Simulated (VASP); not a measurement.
Crystal: IrRu.

```
CELL_PARAMETERS angstrom
1.34814 0.77835 4.42578
-1.34814 0.77835 4.42578
0.00000 -1.55670 4.42578
ATOMIC_POSITIONS crystal
Ir 0.00000 0.00000 0.00000
Ru 0.50000 0.50000 0.50000
```

The cell comes from a database or a generator and needn't be the stable form of this composition.

| Item | Value |
| --- | --- |
| Program | VASP 6.6.1 |
| Task | relaxation of cell and atoms |
| Functional | LDA |
| Potentials or basis | VASP PAW LDA potentials, release 64 (Ir, Ru_pv) |
| Cutoff | 600 eV |
| k mesh | 10 × 10 × 10 |
| Occupations | fermi-dirac, width 0.05 eV |
| Spin | no spin polarisation |

At the start: pressure -10.6 GPa; volume 13.93 Å³/atom.

**Question.** How do energy, volume and symmetry change on relaxing?

**Answer.** Over 7 steps the energy falls by 13.8 meV/atom and the volume is 13.53 Å³/atom (-2.9 %); space group R-3m (No. 166, to 0.05 Å).

Step by step:
```
step  energy change (eV)  largest force (eV/Å)  pressure (GPa)  volume (Å³)
   1              0.0000                0.0000          -10.59        27.86
   2              0.3854                0.0000           53.57        24.31
   3             -0.0276                0.0000           -0.55        27.09
   4             -0.0276                0.0000           -0.10        27.06
   5             -0.0276                0.0000            0.14        27.04
   6             -0.0276                0.0000           -0.38        27.08
   7             -0.0276                0.0000           -0.04        27.06
```

Final structure:
```cif
data_structure
_symmetry_space_group_name_H-M 'P 1'
_symmetry_Int_Tables_number 1
_cell_length_a 4.6451
_cell_length_b 4.6451
_cell_length_c 4.6451
_cell_angle_alpha 33.406
_cell_angle_beta 33.406
_cell_angle_gamma 33.406
_cell_volume 27.06
loop_
_atom_site_label
_atom_site_type_symbol
_atom_site_fract_x
_atom_site_fract_y
_atom_site_fract_z
_atom_site_occupancy
Ir1 Ir 0.00000 0.00000 0.00000 1
Ru1 Ru 0.50000 0.50000 0.50000 1
```

Run time: the LDA cell relaxation behind this (2 atoms in its input) took 6.8 min of wall time on one MPI rank of Intel Xeon 6975P-C (Granite Rapids). The command was `mpirun -np 1 vasp_std > vasp.out`. The host was shared with other jobs.
